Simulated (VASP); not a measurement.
# Adsorption of H2Se on the (1 1 1) face of GaSb, part 2 of 7

Wanted: the adsorption energy and geometry of H2Se on the (1 1 1) face of GaSb. The molecule starts over a hollow site, tilted. The start is a cell from a database of measured crystal structures.

VASP 6.6.1, plane waves and PAW; the level of theory is named at each step.

Still holding for the runs below: The gap is under twice the smearing width, so the edge states are partly filled and the run can't tell a small gap from a semimetal.

So far. Step 2 (Surface relaxation): The run ended after 11 ionic steps, 0.352 eV below its first step, once the forces on the free atoms met EDIFFG = -0.03.

The database entry behind the starting cell differs from later determinations by our own check (about 0.4 % long), so it need not match the best structure at ambient conditions.

## Step 3: Potential and states of the slab

Level of this step: PBE; plane waves and PAW (Sb, Ga) (VASP).

A static run writes the electrostatic potential without exchange and correlation (LVHAR), which is flat in the vacuum and gives the level to count from. The dipole correction cancels the field that unlike faces would set up across the vacuum.

Input file INCAR:

```
SYSTEM = GaSb
PREC = Normal
ENCUT = 300
EDIFF = 1E-06
NELM = 120
ISMEAR = 0
SIGMA = 0.05
LREAL = Auto
ALGO = Fast
GGA = PE
NBANDS = 68
LORBIT = 11
LWAVE = .FALSE.
LCHARG = .TRUE.
IDIPOL = 3
LDIPOL = .TRUE.
DIPOL = 0.5 0.5 0.435
LVHAR = .TRUE.
LVACPOTAV = .TRUE.
LELF = .TRUE.
NEDOS = 1500
```

Input file POSCAR:

```
GaSb
1.0
    8.6521585746      0.0000000000      0.0000000000
   -4.3260792873      7.4929891232      0.0000000000
    0.0000000000      0.0000000000     24.1114861836
Sb Ga
8 8
Direct
    0.5000000000      0.0000000000      0.3392574000
    0.5000000000      0.5000000000      0.3392574000
    0.0000000000      0.0000000000      0.3392574000
    0.0000000000      0.5000000000      0.3392574000
    0.6666666700      0.8333333300      0.4965245142
    0.6666666700      0.3333333300      0.4965245142
    0.1666666700      0.8333333300      0.4965245142
    0.1666666700      0.3333333300      0.4965245142
    0.1666666700      0.8333333300      0.3758813200
    0.1666666700      0.3333333300      0.3758813200
    0.6666666700      0.8333333300      0.3758813200
    0.6666666700      0.3333333300      0.3758813200
    0.3333333300      0.6666666700      0.5276838946
    0.3333333300      0.1666666700      0.5276838946
    0.8333333300      0.6666666700      0.5276838946
    0.8333333300      0.1666666700      0.5276838946
```

Input file KPOINTS:

```
Automatic mesh
0
Gamma
2 2 1
0 0 0
```

The projector-augmented-wave data sets are Sb and Ga (PBE family, release 64).

On the command line:

```console
> mpirun -np 4 vasp_std
```

Output:

```text
[banner, memory and clock lines left out]
running    4 mpi-ranks, on    1 nodes
 distrk:  each k-point on    4 cores,    1 groups
 distr:  one band on    1 cores,    4 groups

 POSCAR found type information on POSCAR SbGa
 POSCAR found :  2 types and      16 ions
 LDA part: xc-table for (Slater+PW92), standard interpolation
 POSCAR, INCAR and KPOINTS ok, starting setup
 FFT: planning ... GRIDC
 FFT: planning ... GRID_SOFT
 FFT: planning ... GRID
 WAVECAR not read
 entering main loop
       N       E                     dE             d eps       ncg     rms          rms(c)
DAV:   1     0.258536132341E+03    0.25854E+03   -0.12568E+04   272   0.411E+02
DAV:   2    -0.223649752577E+02   -0.28090E+03   -0.26065E+03   380   0.963E+01
DAV:   3    -0.538789923411E+02   -0.31514E+02   -0.30840E+02   336   0.334E+01
DAV:   4    -0.548698851806E+02   -0.99089E+00   -0.98872E+00   384   0.718E+00
DAV:   5    -0.548960003308E+02   -0.26115E-01   -0.26111E-01   368   0.141E+00    0.100E+01
RMM:   6    -0.536345572782E+02    0.12614E+01   -0.81487E-01   332   0.149E+00    0.571E+00
RMM:   7    -0.538172523129E+02   -0.18270E+00   -0.47500E-01   304   0.119E+00    0.373E+00
RMM:   8    -0.531894304310E+02    0.62782E+00   -0.29023E-01   343   0.120E+00    0.693E-01
RMM:   9    -0.531598200463E+02    0.29610E-01   -0.68348E-02   355   0.570E-01    0.621E-01
RMM:  10    -0.531385743448E+02    0.21246E-01   -0.12790E-02   368   0.283E-01    0.158E-01
RMM:  11    -0.531370227227E+02    0.15516E-02   -0.45333E-03   361   0.142E-01    0.127E-01
RMM:  12    -0.531362613422E+02    0.76138E-03   -0.14548E-03   359   0.809E-02    0.781E-02
RMM:  13    -0.531365081812E+02   -0.24684E-03   -0.11210E-03   355   0.597E-02    0.494E-02
RMM:  14    -0.531381714273E+02   -0.16632E-02   -0.42117E-04   355   0.414E-02    0.198E-02
RMM:  15    -0.531387326445E+02   -0.56122E-03   -0.16052E-04   354   0.230E-02    0.195E-02
RMM:  16    -0.531395375116E+02   -0.80487E-03   -0.83326E-05   366   0.170E-02    0.162E-02
RMM:  17    -0.531395482784E+02   -0.10767E-04   -0.10862E-05   346   0.785E-03    0.940E-03
RMM:  18    -0.531397334159E+02   -0.18514E-03   -0.93189E-06   356   0.561E-03    0.320E-03
RMM:  19    -0.531397586473E+02   -0.25231E-04   -0.23487E-06   305   0.277E-03    0.152E-03
RMM:  20    -0.531397851109E+02   -0.26464E-04   -0.15575E-06   306   0.201E-03    0.236E-03
RMM:  21    -0.531397930003E+02   -0.78893E-05   -0.56155E-07   295   0.125E-03    0.103E-03
RMM:  22    -0.531397997732E+02   -0.67729E-05   -0.20044E-07   268   0.780E-04    0.181E-04
RMM:  23    -0.531398042487E+02   -0.44755E-05   -0.10167E-07   235   0.621E-04    0.335E-04
RMM:  24    -0.531398080434E+02   -0.37948E-05   -0.61132E-08   218   0.531E-04    0.307E-04
RMM:  25    -0.531398085955E+02   -0.55208E-06   -0.63879E-10   175   0.435E-04
|                                                                             |
|           W    W    AA    RRRRR   N    N  II  N    N   GGGG   !!!           |
|           W    W   A  A   R    R  NN   N  II  NN   N  G    G  !!!           |
|           W    W  A    A  R    R  N N  N  II  N N  N  G       !!!           |
|           W WW W  AAAAAA  RRRRR   N  N N  II  N  N N  G  GGG   !            |
|           WW  WW  A    A  R   R   N   NN  II  N   NN  G    G                |
|           W    W  A    A  R    R  N    N  II  N    N   GGGG   !!!           |
|                                                                             |
|     Did not find any points to average over, which means that no vacuum     |
|     field-free region was found. Please increase the size of  your cell     |
|     in the dimension of the dipole correction to obtain accurate            |
|     workfunction values.                                                    |
|                                                                             |

   1 F= -.53139809E+02 E0= -.53131796E+02  d E =-.160242E-01
```

Wall time 30 s (4 MPI ranks of Intel Xeon 6975P-C (Granite Rapids), shared host); peak memory 0.96 GiB; 1.9 min of CPU time.

Parts of OUTCAR (step 3):

```text
The static configuration has the point symmetry C_3v.

 Found      2 irreducible k-points:

   k-points           NKPTS =      2   k-points in BZ     NKDIM =      2   number of bands    NBANDS=     68

   NELECT =      64.0000    total number of electrons

 dipolmoment           0.000000      0.000000     -0.545945 electrons x Angstroem

 E-fermi :  -1.7028

 k-point     1 :       0.0000    0.0000    0.0000
  band No.  band energies     occupation
    ...
     29      -2.9327      2.00000
     30      -2.9327      2.00000
     31      -1.7366      1.66119
     32      -1.7366      1.66118
     33      -1.6868      0.65138
     34      -1.4012      0.00000
     35      -1.4012      0.00000
     36      -1.4012      0.00000
     37      -0.8242      0.00000
     38      -0.6495      0.00000
    ...

 k-point     2 :       0.5000    0.0000    0.0000
  band No.  band energies     occupation
    ...
     28      -2.8581      2.00000
     29      -2.5165      2.00000
     30      -2.5165      2.00000
     31      -2.2494      2.00000
     32      -2.2494      2.00000
     33      -1.6021      0.00438
     34      -1.6021      0.00438
     35      -1.0976      0.00000
     36      -1.0976      0.00000
     37      -0.3174      0.00000
    ...

  Total        8.1737765      8.1737765     -0.2870370     -0.0000000      0.0000000      0.0000000
  in kB        8.3777961      8.3777961     -0.2942015     -0.0000000      0.0000000      0.0000000
  external PRESSURE =       5.4871303 kB  Pullay stress =       0.0000000 kB

 POSITION                                       TOTAL-FORCE (eV/Angst)
 -----------------------------------------------------------------------------------
      4.32608      0.00000      8.18000        -0.000000     -0.000000      0.074131
      2.16304      3.74649      8.18000        -0.000000     -0.000000      0.074131
      0.00000      0.00000      8.18000        -0.000000     -0.000000      0.074131
     -2.16304      3.74649      8.18000        -0.000000     -0.000000      0.074131
      2.16304      6.24416     11.97194         0.000000      0.000000     -0.000932
      4.32608      2.49766     11.97194         0.000000     -0.000000     -0.000932
     -2.16304      6.24416     11.97194         0.000000      0.000000     -0.000932
      0.00000      2.49766     11.97194         0.000000     -0.000000     -0.000932
     -2.16304      6.24416      9.06306        -0.000000      0.000000     -0.069238
      0.00000      2.49766      9.06306        -0.000000      0.000000     -0.069238
      2.16304      6.24416      9.06306        -0.000000     -0.000000     -0.069238
      4.32608      2.49766      9.06306        -0.000000      0.000000     -0.069238
     -0.00000      4.99533     12.72324        -0.000000      0.000000     -0.003961
      2.16304      1.24883     12.72324        -0.000000      0.000000     -0.003961
      4.32608      4.99533     12.72324        -0.000000      0.000000     -0.003961
      6.48912      1.24883     12.72324        -0.000000      0.000000     -0.003961
 -----------------------------------------------------------------------------------
    total drift:                               -0.000036      0.000019     -0.124821

  FREE ENERGIE OF THE ION-ELECTRON SYSTEM (eV)
  ---------------------------------------------------
  free  energy   TOTEN  =       -53.1398085955 eV

  energy  without entropy=      -53.1237843768  energy(sigma->0) =      -53.13179649

 vacuum level on the upper side and lower side of the slab         1.617         3.141

 total charge
# of ion       s       p       d       tot
------------------------------------------
    1        1.164   1.274   0.019   2.457
    2        1.164   1.274   0.019   2.457
    3        1.164   1.274   0.019   2.457
    4        1.164   1.274   0.019   2.457
    5        1.157   1.304   0.026   2.487
    6        1.157   1.304   0.026   2.487
    7        1.157   1.304   0.026   2.487
    8        1.157   1.304   0.026   2.487
    9        1.135   1.034   0.080   2.249
   10        1.135   1.034   0.080   2.249
   11        1.135   1.034   0.080   2.249
   12        1.135   1.034   0.080   2.249
   13        1.181   0.987   0.073   2.240
   14        1.181   0.987   0.073   2.240
   15        1.181   0.987   0.073   2.240
   16        1.181   0.987   0.073   2.240
--------------------------------------------------
tot         18.546  18.396   0.794  37.736

[... 6 parts as in an earlier step ...]

[... 2 further parts left out ...]
```

This step gave:

```yaml
electronic_cycles: 25
energy_at_zero_smearing: -53.1318 eV
dipole_moment: 0, 0, -0.5459 e·Å
vacuum_levels: 1.617, 3.141 eV
gap_on_the_k_mesh: 0.04980 eV
least_direct_gap_on_the_k_mesh: 0.04980 eV
```

The density of states has structure finer than the step of the table below, so its rows give means over 0.5 eV, whole bins alone (the curve runs from -12.0 to 6.81 eV). Peaks (eV: height): total -2.45: 53.6, 2.31: 57.0, 4.47: 72.8, 4.78: 55.0; Sb s -10.77: 12.3, -9.94: 18.5, -9.50: 12.1, -8.67: 21.7; Sb p -2.52: 13.0, -2.01: 9.11, -1.18: 7.69, -0.80: 7.92; Sb d 2.31: 1.33, 3.96: 1.70, 4.47: 3.14, 5.61: 1.71; Ga s -6.89: 7.01, -6.64: 14.8, -5.62: 13.4, -5.31: 11.2.

Means over bins of 0.064 eV. Density of states against energy, zero at the valence-band top; means over each step; values in states/eV/cell:

```
energy (eV)  total    Sb s     Sb p     Sb d    Ga s     Ga p
      -11.5  0.812   0.323   9.4e-4   2.0e-4   0.189  0.00715
      -11.0   4.04    1.69   0.0204  0.00106   0.789    0.103
      -10.5   2.15   0.904   0.0113   5.5e-4   0.417   0.0569
      -10.0  10.00    4.92   0.0429  0.00329    1.04    0.549
       -9.5   5.99    2.54   0.0536  0.00302    1.12    0.154
       -9.0  0.576   0.295  0.00418   1.9e-4  0.0434   0.0330
       -8.5   8.41    4.32   0.0582  0.00333   0.623    0.484
       -8.0      0       0        0        0       0        0
       -7.5      0       0        0        0       0        0
       -7.0   3.23   0.125    0.381  0.00995    1.54    0.122
       -6.5   5.77   0.299    0.628   0.0253    2.94    0.154
       -6.0   3.03   0.138    0.348   0.0101    1.36    0.128
       -5.5   11.3    1.15     1.21   0.0467    4.77    0.500
       -5.0   1.43   0.155    0.167  0.00322   0.423    0.102
       -4.5   1.12   0.150    0.149  0.00330   0.296   0.0972
       -4.0   5.10   0.732    0.693   0.0177    1.40    0.443
       -3.5   6.00  0.0316     1.45   0.0141  0.0596     1.42
       -3.0   4.95  0.0732     1.04   0.0171   0.337    0.939
       -2.5   19.3   0.125     4.75   0.0472   0.336     4.20
       -2.0   6.68   0.110     1.92   0.0295   0.187     1.63
       -1.5   3.53  0.0214    0.991   0.0157  0.0425    0.884
       -1.0   14.7   0.273     3.74   0.0711   0.465     2.74
       -0.5   7.73   0.132     2.34   0.0201  0.0560    0.988
        0.0   9.08   0.166     1.49   0.0906   0.670     2.38
        0.5   8.76   0.105     1.85   0.0778   0.642     1.43
        1.0   4.13   0.238    0.308    0.121   0.373    0.577
        1.5   9.99   0.453     1.01    0.257    1.13     1.39
        2.0   1.26  0.0539    0.141   0.0299   0.149    0.172
        2.5   13.7   0.533     1.37    0.367    1.26     2.18
        3.0   2.07  1.4e-4    0.177    0.125  1.8e-4    0.639
        3.5   13.0   0.420     1.46    0.303   0.820     1.70
        4.0   20.4   0.317     1.71    0.688   0.530     2.86
        4.5   22.6   0.309     2.04    0.900   0.283     3.60
        5.0   25.5   0.366     1.50    0.911   0.347     3.59
        5.5   11.8   0.179     1.11    0.496   0.141     2.14
        6.0   3.63  0.0514    0.105   0.0475  0.0392    0.286
        6.5      0       0        0        0       0        0
```

Zero at the Fermi level. The planar average of the electrostatic potential by height:

height (Å), planar average of the electrostatic potential (eV) and a bar from the least value:
```
        0        4.8 ##############################
        1        4.8 ##############################
        2        4.8 ##############################
        3        4.8 ##############################
        4        4.8 ##############################
        5        4.8 ##############################
        6        4.7 ##############################
        7        3.0 ###########################
        8      -10.6 ######
        9       -3.4 #################
       10        1.8 #########################
       11        0.6 #######################
       12      -14.1 
       13       -2.6 ##################
       14        2.4 ##########################
       15        3.2 ###########################
       16        3.3 ############################
       17        3.3 ############################
       18        3.3 ############################
       19        3.3 ############################
       20        3.3 ############################
       21        3.3 ############################
       22        3.3 ############################
       23        4.8 ##############################
       24        4.8 ##############################
```

Density of states in the PAW spheres, an atom over height of the layer and energy from the Fermi level.

Ten even steps from '0' (0.00 states/eV) to '9' (1.03 states/eV), each cell a mean:
```
1013
2227
4100
5400
7434
1000
0043
4564
3543
0100
0033
0011
2321
0000
0012
1324
3900
0000
0039
0014
0000
0000
```
Columns: height of the layer (Å) from 8.2 to 12.7 (not evenly spaced); rows upwards: energy from the Fermi level (eV) from -7.9 to 0.5.

Force by atom:

```
atom  x (eV/Å)  y (eV/Å)  z (eV/Å)    size
 Sb1    0.0000    0.0000    0.0741  0.0741
 Sb2    0.0000    0.0000    0.0741  0.0741
 Sb3    0.0000    0.0000    0.0741  0.0741
 Sb4    0.0000    0.0000    0.0741  0.0741
 Sb5    0.0000    0.0000   -0.0009  0.0009
 Sb6    0.0000    0.0000   -0.0009  0.0009
 Sb7    0.0000    0.0000   -0.0009  0.0009
 Sb8    0.0000    0.0000   -0.0009  0.0009
 Ga9    0.0000    0.0000   -0.0692  0.0692
Ga10    0.0000    0.0000   -0.0692  0.0692
Ga11    0.0000    0.0000   -0.0692  0.0692
Ga12    0.0000    0.0000   -0.0692  0.0692
Ga13    0.0000    0.0000   -0.0040  0.0040
Ga14    0.0000    0.0000   -0.0040  0.0040
Ga15    0.0000    0.0000   -0.0040  0.0040
Ga16    0.0000    0.0000   -0.0040  0.0040
```

Valence density in the ca plane at fractional y = 0.333, with atoms of Sb and Ga within 0.2 Å of it. It is the smooth field of the valence electrons, not physical close to the nuclei.

Ten even steps from '0' (-0.25 e/Å³) to '9' (0.38 e/Å³), each cell a mean:
```
44444444444445667765544445666654444444444444
44444444444445677665444444566554444444444444
44444444444445667765444445566654444444444444
44444444444445567766544456677654444444444444
44444444444444567777655568998754444444444444
44444444444444557777666789999764444444444444
44444444444444457656777897359865444444444444
44444444444444457545677995028865444444444444
44444444444444457656777898469864444444444444
44444444444444567877666689999754444444444444
44444444444444567776555567898654444444444444
44444444444445567765544455676654444444444444
44444444444445667665444445566554444444444444
44444444444445677665444445566554444444444444
44444444444445567765544445666654444444444444
44444444444444567776554567887654444444444444
44444444444444567777655679999754444444444444
44444444444444457766766798679864444444444444
44444444444444457545777995038865444444444444
44444444444444457645777896138865444444444444
44444444444444557777766799789864444444444444
44444444444444567877655678998754444444444444
44444444444444567776544556777654444444444444
```
Columns run along c (16.0 Å, from fractional 0.10 to 0.77 of the cell), rows up along a (8.7 Å). Atoms in or near the plane, at fractional coordinates: Sb at (0.50, 0.67), Sb at (0.50, 0.17), Ga at (0.38, 0.17), Ga at (0.38, 0.67).

ELF in the ca plane at fractional y = 0.333, with atoms of Sb and Ga within 0.2 Å of it. It is the smooth field of the valence electrons, not physical close to the nuclei.

Values, 12 rows by 16 columns, each cell a mean:
```
0.00 0.00 0.01 0.17 0.56 0.70 0.59 0.25 0.08 0.32 0.56 0.40 0.10 0.01 0.00 0.00
0.03 0.00 0.01 0.13 0.49 0.67 0.63 0.30 0.14 0.45 0.61 0.40 0.10 0.01 0.00 0.00
0.00 0.00 0.00 0.03 0.16 0.47 0.76 0.56 0.53 0.79 0.75 0.40 0.09 0.01 0.00 0.00
0.00 0.00 0.00 0.00 0.03 0.34 0.68 0.66 0.76 0.69 0.71 0.41 0.09 0.01 0.00 0.00
0.00 0.00 0.00 0.01 0.05 0.36 0.72 0.66 0.72 0.74 0.73 0.40 0.09 0.01 0.00 0.00
0.00 0.00 0.00 0.05 0.26 0.53 0.74 0.49 0.41 0.74 0.72 0.39 0.09 0.01 0.00 0.00
0.00 0.00 0.01 0.17 0.56 0.70 0.59 0.25 0.08 0.32 0.56 0.40 0.10 0.01 0.00 0.00
0.03 0.00 0.01 0.13 0.49 0.67 0.63 0.30 0.14 0.45 0.61 0.40 0.10 0.01 0.00 0.00
0.00 0.00 0.00 0.03 0.16 0.47 0.76 0.56 0.53 0.79 0.75 0.40 0.09 0.01 0.00 0.00
0.00 0.00 0.00 0.00 0.03 0.34 0.68 0.66 0.76 0.69 0.71 0.41 0.09 0.01 0.00 0.00
0.00 0.00 0.00 0.01 0.05 0.36 0.72 0.66 0.72 0.74 0.73 0.40 0.09 0.01 0.00 0.00
0.00 0.00 0.00 0.05 0.26 0.53 0.74 0.49 0.41 0.74 0.72 0.39 0.09 0.01 0.00 0.00
```
Columns run along c (16.0 Å, from fractional 0.10 to 0.77 of the cell), rows up along a (8.7 Å). Atoms in or near the plane, at fractional coordinates: Sb at (0.50, 0.67), Sb at (0.50, 0.17), Ga at (0.38, 0.17), Ga at (0.38, 0.67).

Electrostatic potential energy in the ca plane at fractional y = 0.333, with atoms of Sb and Ga within 0.2 Å of it. With pseudopotentials it is smooth inside the atoms' cores, unlike the true potential.

Ten even steps from '0' (-43 eV) to '9' (3 eV), each cell a mean:
```
99999999998889999999998889999999999999999999
99999999988889999999998889999999999999999999
99999999998889999999998889999999999999999999
99999999999889999999888899999999999999999999
99999999999887889998767889999999999999999999
99999999998756668985101589999999999999999999
99999999998579857871000178999999999999999999
99999999997599967860000068999999999999999999
99999999998579757871000179999999999999999999
99999999999765678986212689999999999999999999
99999999999888899998777899999999999999999999
99999999998889999999988899999999999999999999
99999999988889999999998889999999999999999999
99999999988889999999998889999999999999999999
99999999998889999999988899999999999999999999
99999999999888999998888899999999999999999999
99999999999866689987434789999999999999999999
99999999998667668873000379999999999999999999
99999999997589957870000068999999999999999999
99999999998589857870000068999999999999999999
99999999998667668883000389999999999999999999
99999999999876789987545789999999999999999999
99999999999888999999888899999999999999999999
```
Columns run along c (16.0 Å, from fractional 0.18 to 0.84 of the cell; values clipped at the 3rd and 97th percentile), rows up along a (8.7 Å). Atoms in or near the plane, at fractional coordinates: Sb at (0.50, 0.67), Sb at (0.50, 0.17), Ga at (0.38, 0.17), Ga at (0.38, 0.67).

The map of layer states is cut here 0.5 eV above the Fermi level, so it leaves out the states above that.

The vacuum levels are read from the flat parts of the potential; the two faces differ by 1.52 eV, the step that the slab's dipole of -0.546 e·Å makes.

VASP counts the dipole in electrons times Å, so a positive number points the physical dipole along −c.

The program found no field-free point at its default tolerance, but its printed level agrees with the flat part of the planar average.

[end of part 2 of 7]

[Lines on the potential files, build, host, timing and source positions are cut from VASP's logs without a mark.]

[Logs are printed without paths, hosts, clocks, repeated set-up lines and the standing remarks that a program may print on its own settings, such as how far it seeks lower states.]

[Hosts, paths, dates, database ids (printed as entryN), source tags and the programs' standing remarks are cut or masked in the printed files.]

[Runs that stopped without an error message from VASP are left out.]

[In band tables of VASP the shares of atoms and orbitals are scaled to a sum of 1 inside the atoms' spheres.]
